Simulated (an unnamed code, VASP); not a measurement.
# ZrS2: VASP beside the unnamed code

Aim: how closely do two programs agree when they are given the same cell, functional and k mesh? The cell is taken from a series of runs on this material, whose earlier steps may have relaxed, scaled, displaced or heated it; both programs get it as it stands.

Calculated with the unnamed code; plane waves, with VASP 6.6.1 beside it; PBE.

## Step 1: The structure

The cell holds 3 atoms: 1 Zr and 2 S. Cell: a = 3.686 Å, b = 3.686 Å, c = 17.900 Å, α = 90.0°, β = 90.0°, γ = 120.0°. Vacuum lies along c.

As a file:

```cif
data_structure
_symmetry_space_group_name_H-M 'P 1'
_symmetry_Int_Tables_number 1
_cell_length_a 3.6859
_cell_length_b 3.6859
_cell_length_c 17.9000
_cell_angle_alpha 90.000
_cell_angle_beta 90.000
_cell_angle_gamma 120.000
_cell_volume 210.61
loop_
_atom_site_label
_atom_site_type_symbol
_atom_site_fract_x
_atom_site_fract_y
_atom_site_fract_z
_atom_site_occupancy
Zr1 Zr 0.00000 0.00000 0.50000 1
S2 S 0.33333 0.66667 0.41911 1
S3 S 0.66667 0.33333 0.58089 1
```

## Step 2: VASP: single point, PBE

A single point takes one fixed geometry, so differences don't come from the geometry; what else differs is listed under the comparison.

Lines of VASP's logs that name or quote its potential files are left out.

Contents of INCAR:

```
PREC = Accurate
ENCUT = 520
EDIFF = 1E-7
ISMEAR = -1
SIGMA = 0.05
LREAL = F
LASPH = T
NELM = 80
ALGO = Normal
ISIF = 2
LWAVE = F
LCHARG = F
GGA = PE
NBANDS = 19
```

Contents of POSCAR:

```
ZrS2
1.0
    3.6859212723      0.0000000030      0.0000000000
   -1.8429606388      3.1921014567      0.0000000000
    0.0000000000      0.0000000000     17.9000000000
Zr S
1 2
Direct
    0.0000000000      0.0000000000      0.5000000000
    0.3333333333      0.6666666667      0.4191141552
    0.6666666667      0.3333333333      0.5808858448
```

Contents of KPOINTS:

```
Automatic mesh
0
Gamma
  8 8 1
```

Potentials, in the order of the species: Zr_sv and S (PBE family, release 64).

The run is started by

```console
> mpirun -np 1 vasp_std > vasp.out
```

Numbers of over 12 decimals in the logs are rounded to 6 here.

What it wrote:

```text
[banner, memory and clock lines left out]
POSCAR found type information on POSCAR ZrS
 POSCAR found :  2 types and       3 ions
 LDA part: xc-table for (Slater+PW92), standard interpolation
 POSCAR, INCAR and KPOINTS ok, starting setup
 FFT: planning ... GRIDC
 FFT: planning ... GRID_SOFT
 FFT: planning ... GRID
 WAVECAR not read
 entering main loop
N       E                     dE             d eps       ncg     rms          rms(c)
DAV:   1     0.198742096537E+03    0.19874E+03   -0.10304E+04   412   0.988E+02
DAV:   2    -0.300562438705E+01   -0.20175E+03   -0.19789E+03   518   0.242E+02
DAV:   3    -0.230942687293E+02   -0.20089E+02   -0.20016E+02   658   0.720E+01
DAV:   4    -0.236037649338E+02   -0.50950E+00   -0.50831E+00   552   0.115E+01
DAV:   5    -0.236420415761E+02   -0.38277E-01   -0.38270E-01   605   0.209E+00    0.156E+01
DAV:   6    -0.214888364818E+02    0.21532E+01   -0.66835E+00   420   0.140E+01    0.752E+00
DAV:   7    -0.214313213268E+02    0.57515E-01   -0.65118E-01   591   0.424E+00    0.330E+00
DAV:   8    -0.214354195116E+02   -0.40982E-02   -0.81002E-02   480   0.169E+00    0.584E-01
DAV:   9    -0.214336387606E+02    0.17808E-02   -0.96577E-03   514   0.585E-01    0.463E-01
DAV:  10    -0.214329296890E+02    0.70907E-03   -0.30748E-03   482   0.346E-01    0.254E-01
DAV:  11    -0.214328508424E+02    0.78847E-04   -0.42356E-04   476   0.126E-01    0.527E-02
DAV:  12    -0.214327158120E+02    0.13503E-03   -0.40791E-04   487   0.819E-02    0.562E-02
DAV:  13    -0.214327579812E+02   -0.42169E-04   -0.10869E-05   451   0.167E-02    0.308E-02
DAV:  14    -0.214329628358E+02   -0.20485E-03   -0.61562E-05   485   0.320E-02    0.358E-02
DAV:  15    -0.214329625986E+02    0.23725E-06   -0.14898E-05   506   0.139E-02    0.162E-02
DAV:  16    -0.214330177913E+02   -0.55193E-04   -0.38519E-06   500   0.902E-03    0.295E-03
DAV:  17    -0.214330356440E+02   -0.17853E-04   -0.19745E-06   512   0.415E-03    0.560E-03
DAV:  18    -0.214330727087E+02   -0.37065E-04   -0.14838E-06   465   0.371E-03    0.231E-03
DAV:  19    -0.214330934803E+02   -0.20772E-04   -0.14799E-06   512   0.332E-03    0.620E-04
DAV:  20    -0.214330982705E+02   -0.47902E-05   -0.17124E-07   452   0.134E-03    0.510E-04
DAV:  21    -0.214330998452E+02   -0.15747E-05   -0.49061E-08   409   0.604E-04    0.488E-04
DAV:  22    -0.214331003842E+02   -0.53902E-06   -0.20798E-08   396   0.356E-04    0.500E-05
DAV:  23    -0.214331004679E+02   -0.83726E-07   -0.25538E-09   353   0.128E-04
   1 F= -.21433100E+02 E0= -.21433100E+02  d E =-.714728E-06
```

OUTCAR, selected parts (step 2):

```text
 ion  position               nearest neighbor table
   1  0.000  0.000  0.500-   2 2.57   3 2.57   3 2.57   2 2.57   3 2.57   2 2.57
   2  0.333  0.667  0.419-   1 2.57   1 2.57   1 2.57
   3  0.667  0.333  0.581-   1 2.57   1 2.57   1 2.57

----------------------------------------------------------------------------------------

  volume of cell :     210.6084

  direct lattice vectors                    reciprocal lattice vectors
     3.685921272  0.000000003  0.000000000     0.271302593  0.156636626  0.000000000
    -1.842960639  3.192101457  0.000000000    -0.000000000  0.313273251  0.000000000
     0.000000000  0.000000000 17.900000000     0.000000000  0.000000000  0.055865922

 Following reciprocal coordinates:
            Coordinates               Weight
  0.000000  0.000000  0.000000      1.000000
  0.125000  0.000000  0.000000      6.000000
  0.250000  0.000000  0.000000      6.000000
  0.375000  0.000000  0.000000      6.000000
  0.500000  0.000000  0.000000      3.000000
  0.125000  0.125000  0.000000      6.000000
  0.250000  0.125000  0.000000     12.000000
  0.375000  0.125000  0.000000     12.000000
  0.250000  0.250000  0.000000      6.000000
  0.375000  0.250000  0.000000      6.000000
   k-points           NKPTS =     10   k-points in BZ     NKDIM =     10   number of bands    NBANDS=     19
   number of dos      NEDOS =    301   number of ions     NIONS =      3
   total plane-waves  NPLWV = 109760
   dimension x,y,z NGX =    28 NGY =   28 NGZ =  140
   dimension x,y,z NGXF=    56 NGYF=   56 NGZF=  280
   ions per type =               1   2
   NGX,Y,Z   is equivalent  to a cutoff of  12.63, 12.63, 13.00 a.u.
   NGXF,Y,Z  is equivalent  to a cutoff of  25.26, 25.26, 26.00 a.u.
 SYSTEM =  unknown system
   PREC   = accura    normal or accurate (medium, high low for compatibility)
   ISTART =      0    job   : 0-new  1-cont  2-samecut
   ICHARG =      2    charge: 1-file 2-atom 10-const
   ISPIN  =      1    spin polarized calculation?
[...]
ext. energy  EPLUGINS =         0.00000000
  ---------------------------------------------------
  free energy    TOTEN  =       -21.43310047 eV

  energy without entropy =      -21.43309975  energy(sigma->0) =      -21.43310011

 E-fermi :  -2.3314

 val. band max:       -2.9146203633   @ k =   0.0000   0.0000   0.0000
 cond. band min:      -1.7161854201   @ k =   0.5000   0.0000   0.0000
 fundamental gap:      1.1984349432
 Fermi energy:        -2.3313771830

 k-point     1 :       0.0000    0.0000    0.0000
  band No.  band energies     occupation
      1     -51.8066      2.00000
      2     -29.8605      2.00000
      3     -29.7112      2.00000
      4     -29.7112      2.00000
      5     -15.2478      2.00000
      6     -14.1103      2.00000
      7      -6.5683      2.00000
      8      -5.5107      2.00000
      9      -5.5107      2.00000
     10      -3.6970      2.00000
     11      -2.9146      1.99998
     12      -2.9146      1.99998
     13      -1.2199      0.00000
     14      -1.2199      0.00000
     15      -0.2817      0.00000
     16       2.3214      0.00000
     17       2.3214      0.00000
     18       2.6181      0.00000
     19       3.1943      0.00000

 k-point     2 :       0.1250    0.0000    0.0000
  band No.  band energies     occupation
      1     -51.8040      2.00000
      2     -29.8527      2.00000
      3     -29.7481      2.00000
      4     -29.7191      2.00000
      5     -15.0960      2.00000
      6     -14.1338      2.00000
      7      -6.3799      2.00000
      8      -5.7772      2.00000
      9      -5.4201      2.00000
     10      -3.8066      2.00000
     11      -3.3994      2.00000
     12      -3.2907      2.00000
     13      -1.1497      0.00000
     14      -0.7482      0.00000
     15      -0.0701      0.00000
     16       1.7291      0.00000
     17       2.2316      0.00000
     18       3.0388      0.00000
     19       3.5225      0.00000

 k-point     3 :       0.2500    0.0000    0.0000
  band No.  band energies     occupation
      1     -51.7978      2.00000
      2     -29.8401      2.00000
      3     -29.8294      2.00000
      4     -29.7382      2.00000
      5     -14.7221      2.00000
      6     -14.1764      2.00000
      7      -6.1823      2.00000
      8      -5.8533      2.00000
      9      -5.2597      2.00000
     10      -5.1038      2.00000
     11      -3.7485      2.00000
     12      -3.3299      2.00000
     13      -1.3737      0.00000
     14      -0.0736      0.00000
     15       0.3283      0.00000
     16       1.6628      0.00000
     17       2.2417      0.00000
     18       3.8389      0.00000
     19       4.1996      0.00000

------------------------ aborting loop because EDIFF is reached ----------------------------------------

  FORCE on cell =-STRESS in cart. coord.  units (eV):
  Direction    XX          YY          ZZ          XY          YZ          ZX
  --------------------------------------------------------------------------------------
  augment   -31.02269   -31.02268   -31.29068     0.00001    -0.00000     0.00000
  -------------------------------------------------------------------------------------
  Total       -0.0251476     -0.0251476     -0.0108994      0.0000000      0.0000000      0.0000000
  in kB       -0.1913073     -0.1913073     -0.0829155      0.0000000      0.0000000      0.0000000
  external PRESSURE =      -0.1551767 kB  Pullay stress =       0.0000000 kB

 VOLUME and BASIS-vectors are now :
 -----------------------------------------------------------------------------
  energy-cutoff  :      520.00
  volume of cell :      210.61
      direct lattice vectors                 reciprocal lattice vectors
     3.685921272  0.000000003  0.000000000     0.271302593  0.156636626  0.000000000
    -1.842960639  3.192101457  0.000000000    -0.000000000  0.313273251  0.000000000
     0.000000000  0.000000000 17.900000000     0.000000000  0.000000000  0.055865922

 POSITION                                       TOTAL-FORCE (eV/Angst)
 -----------------------------------------------------------------------------------
      0.00000      0.00000      8.95000        -0.000000     -0.000000      0.000000
     -0.00000      2.12807      7.50214        -0.000000      0.000000     -0.004542
      1.84296      1.06403     10.39786         0.000000     -0.000000      0.004542
 -----------------------------------------------------------------------------------
    total drift:                               -0.000000     -0.000000      0.000000

  FREE ENERGIE OF THE ION-ELECTRON SYSTEM (eV)
  ---------------------------------------------------
  free  energy   TOTEN  =       -21.4331004679 eV

  energy  without entropy=      -21.4330997532  energy(sigma->0) =      -21.43310011

[... 7 further parts left out ...]
```

## Step 3: unnamed code: single point, PBE

The unnamed code runs on its default PAW (the set named soft_2) files.

The same cell, functional, mesh and smearing now go to the unnamed code, which takes its cutoff from its data sets.

Contents of input.yaml:

```yaml
crystal:
  lattice:
    - [3.6859212723, 3.0e-09, 0.0]
    - [-1.8429606388, 3.1921014567, 0.0]
    - [0.0, 0.0, 17.9]
  atoms:
    - { symbol: Zr, position: [0.0, 0.0, 0.5] }
    - { symbol: S, position: [0.3333333333, 0.6666666667, 0.4191141552] }
    - { symbol: S, position: [0.6666666667, 0.3333333333, 0.5808858448] }
kpoints:
  mp_grid: { grid: [8, 8, 1] }
  band_path:
    path:
      - [0.0, 0.0, 0.0]
      - [0.5, 0.0, 0.0]
      - [0.33333333, 0.33333333, 0.0]
      - [0.0, 0.0, 0.0]
    npoints: 20
scf:
  occupations: { method: fermi_dirac, width: 0.05 }
  n_extra_bands: 7
hamiltonian:
  xc: pbe
  pseudopotentials: { kind: paw }
output:
  forces: true
  stress: true
  populations: true
  write_bands: true
  write_density: true
  write_potential: true
  elf: true
  volumetric_format: npy
```

The run is started by

```console
> dft run input.yaml --threads 4 --pin off --max-ram 8192MiB --backend cpu --events-out ev --progress --plain --runs-dir out
```

What it wrote:

```text
scf.n_extra_bands = 7 over 12 filled bands (N_el = 24.0): the run solves 19 bands
Engine: dft, x86_64-unknown-linux-gnu
Pseudopotentials: kind: paw
Pseudopotential: Zr, paw, valence charge 12, recommended cutoff 420 eV (normal), Zr.paw
Pseudopotential: S, paw, valence charge 6, recommended cutoff 420 eV (normal), S.paw
Functional definition: PBE
  parameter kappa = 0.804
  parameter beta = 0.066725
  exchange = pbe_x(kappa = kappa, mu = beta*pi^2/3)
  correlation = pbe_c(beta = beta)
Crystal: 3 atoms, lattice volume = 210.608 Å³
Basis set: ecut = 420 eV, 4115 PW (Γ), exchange–correlation on 50×50×240 points (8 copies of the dense FFT grid, shifted against one another)
Bands: 19, of which v1, the nominal top of the filled ones, is band 12 counted from 1 (11 counted from 0)
Symmetry: 12 space group operations
Space group: P-3m1 (ITA 164), of the structure as read, at distance tolerance 5.9e-5 Å
k-points: 10 of 64
Non-local potential: Zr, projectors of the file, l = 0: 3, l = 1: 2, l = 2: 2, l = 3: 2
Non-local potential: S, projectors of the file, l = 0: 2, l = 1: 2, l = 2: 2
PAW form: soft (Blöchl's): semilocal exchange-correlation on the pseudo side does not see the compensation charge
PAW one-centre angular grid: Zr, 590 points (default); XC on 64 Gauss nodes
PAW one-centre angular grid: S, 110 points (default); XC on 64 Gauss nodes
Initial density: superposition of atomic densities (neutral atoms: chi_scale 0, normalization atom), corrected by the library's trained network
Initial wavefunctions: pseudopotential atomic-orbital guess
Functional: x = pbe(κ = 0.804, μ = 0.219515), c = pbe(β = 0.066725)
SCF iter   1: F=—  HF=-5992.641797 eV  |F-HF|=—  |Δ(HF+E_count)|=         —  Δρ=8.96e-4  dr2=2.59e-3  ethr=1.77e-3  ⟨swp⟩=7.6  Hψ=1206  notcnv=0  defer=2
preconditioner: auto → none  [insulator: Δε(μ)=1.185 eV  Ē_g=9.166 eV  σ=0.050 eV  W_gap=1.00  n_scr=10 (ndim 8)  ℏωp=10.2 eV  f_vac=0.641  D(μ)=0.00/eV (n_scr^D=0)  ε∞_Penn≈2.2]
SCF iter   2: F=—  HF=-5992.643406 eV  |F-HF|=—  |Δ(HF+E_count)|=   1.61e-3  Δρ=5.39e-4  dr2=1.43e-3  ethr=1.08e-5  ⟨swp⟩=2.9  Hψ=450  notcnv=0  defer=18
SCF iter   3: F=—  HF=-5992.643540 eV  |F-HF|=—  |Δ(HF+E_count)|=   1.34e-4  Δρ=3.45e-4  dr2=5.57e-4  ethr=5.96e-6  ⟨swp⟩=2.0  Hψ=238  notcnv=0  defer=18
SCF iter   4: F=—  HF=-5992.643708 eV  |F-HF|=—  |Δ(HF+E_count)|=   1.69e-4  Δρ=1.50e-4  dr2=4.96e-5  ethr=2.32e-6  ⟨swp⟩=2.1  Hψ=245  notcnv=0  defer=18
SCF iter   5: F=—  HF=-5992.643953 eV  |F-HF|=—  |Δ(HF+E_count)|=   2.45e-4  Δρ=5.88e-5  dr2=1.17e-5  ethr=2.07e-7  ⟨swp⟩=2.2  Hψ=239  notcnv=0  defer=18
SCF iter   6: F=—  HF=-5992.644031 eV  |F-HF|=—  |Δ(HF+E_count)|=   7.72e-5  Δρ=9.12e-6  dr2=2.12e-7  ethr=4.88e-8  ⟨swp⟩=2.4  Hψ=242  notcnv=0  defer=18
SCF iter   7: F=-5992.644033 eV  HF=-5992.644033 eV  |F-HF|=1.29e-8  |Δ(HF+E_count)|=   2.16e-6  Δρ=1.38e-6  dr2=3.18e-9  ethr=4.17e-10  ⟨swp⟩=18.8  Hψ=1619  notcnv=0
SCF 1 converged in 7 iterations: F = -5992.644033 eV  dr2 = 3.18e-9
  greatest PAW one-centre occupation: 0.995 electrons in one spin orbital (limit 2), on the Zr atom at site 0 (counted from 0), in its partial waves of l = 0
NSCF: frozen V_eff on 61 k-points
SCF converged after 7 iterations
Free energy (F): -5992.644033 eV
Harris-Foulkes:  -5992.644033 eV  (|F-HF|=1.29e-8)
Internal energy: -5992.644032 eV  (E = F + TS)
E sigma→0 (E₀):  -5992.644032 eV
Entropy (-TS):   -0.000001 eV (-0.000 meV/atom)
Fermi energy:    -1.553893 eV
--- Per-component energies (eV) ---
  E_band       = -381.814597
  E_kinetic    = 545.609280
  E_local      = -8909.577645  (includes V_loc(G=0)·N_el)
  E_nonlocal   = 134.487686
  E_hartree    = 4151.566073
  E_xc         = -356.424890
  E_vxc        = -366.332663  (∫ρ·V_xc dr)
  E_paw        = -4153.772432  (= ΣΔE_a)
  E_vpaw       = -89.137298  (= ΣTr[D̂ρ^β])
  E_aug_tail   = 0.000027  (compensation charges beyond the density's cutoff)
  E_ewald      = 2595.467868
  E_smearing   = -0.000001  (= −TS)
  E_closure    = 0.000000  (closes the sum)
  Σ components = -5992.644033   (vs F -5992.644033, Δ=0.00e0)
--- Forces (eV/Å), atoms counted from 1 ---
  atom   1  Zr     0.00000000     0.00000000     0.00000000
  atom   2  S     -0.00000000     0.00000000     0.00264115
  atom   3  S      0.00000000     0.00000000    -0.00264115
  max |Σ_I F_I| component: 2.78e-17 eV/Å
--- Stress (GPa, compression-positive) ---
       -0.002623       0.000000       0.000000
       -0.000000      -0.002623       0.000000
        0.000000       0.000000      -0.005809
  P = ⅓ Tr σ = -0.0037 GPa (-0.037 kbar)
--- Band table (eV; the first three rows and the last of 10) ---
  k-point 0: bands = [... 8 lower, -4.7384, -2.9212, -2.1387, -2.1387, -0.4480, -0.4480, 0.4983, 3.0914, ... 3 higher]
  k-point 1: bands = [... 8 lower, -4.6476, -3.0312, -2.6218, -2.5153, -0.3760, 0.0239, 0.7071, 2.5001, ... 3 higher]
  k-point 2: bands = [... 8 lower, -4.4865, -4.3292, -2.9734, -2.5482, -0.5973, 0.6982, 1.1021, 2.4289, ... 3 higher]
  k-point 9: bands = [... 8 lower, -4.7277, -4.0123, -3.9545, -3.4823, 0.1086, 1.0178, 1.1328, 2.8858, ... 3 higher]
--- Löwdin populations: 3 sites ---
  site symbol       q [e]
     0     Zr     11.1736
     1      S      6.3450
     2      S      6.3450
  spilling = 0.005686 (of n_electrons = 24.000000)
```

The job ended after 1.5 s (4 threads of Intel Xeon 6975P-C (Granite Rapids), shared host; peak memory 0.51 GiB).

## Step 4: Differences

Known differences besides the potentials themselves: the cutoff is 420 eV in the unnamed code and 520 eV in VASP. Total energies have different zeros and are not compared.

Both answers:

```
              quantity  unnamed  VASP  difference
        pressure (GPa)    0.00  -0.02       +0.01
gap on the k mesh (eV)   1.202  1.198      +0.003
```

The largest component of a force difference here is 7 meV/Å. A gap on the mesh is an upper bound, since the band edges may lie between its points. Where the cell holds vacuum, a pressure given here is an average over it and none of the material.

## Step 5: Summary of results

```json
{"difference in gap on the k mesh (single point, PBE)": "0.0032 eV"}
```

In words: The difference in gap on the k mesh is 0.0032 eV (single point, PBE), within the 0.08 eV picked in this series as the mark of a large difference. How closely two codes agree says nothing of how well the functional describes the real material.

[Lines on the potential files, build, host, timing and source positions are cut from VASP's logs without a mark.]

[Logs are printed without paths, hosts, clocks, repeated set-up lines and the standing remarks that a program may print on its own settings, such as how far it seeks lower states.]

[Hosts, paths, dates, database ids (printed as entryN), source tags and the programs' standing remarks are cut or masked in the printed files.]

[VASP runs that did not converge can be left out without a line of their own.]
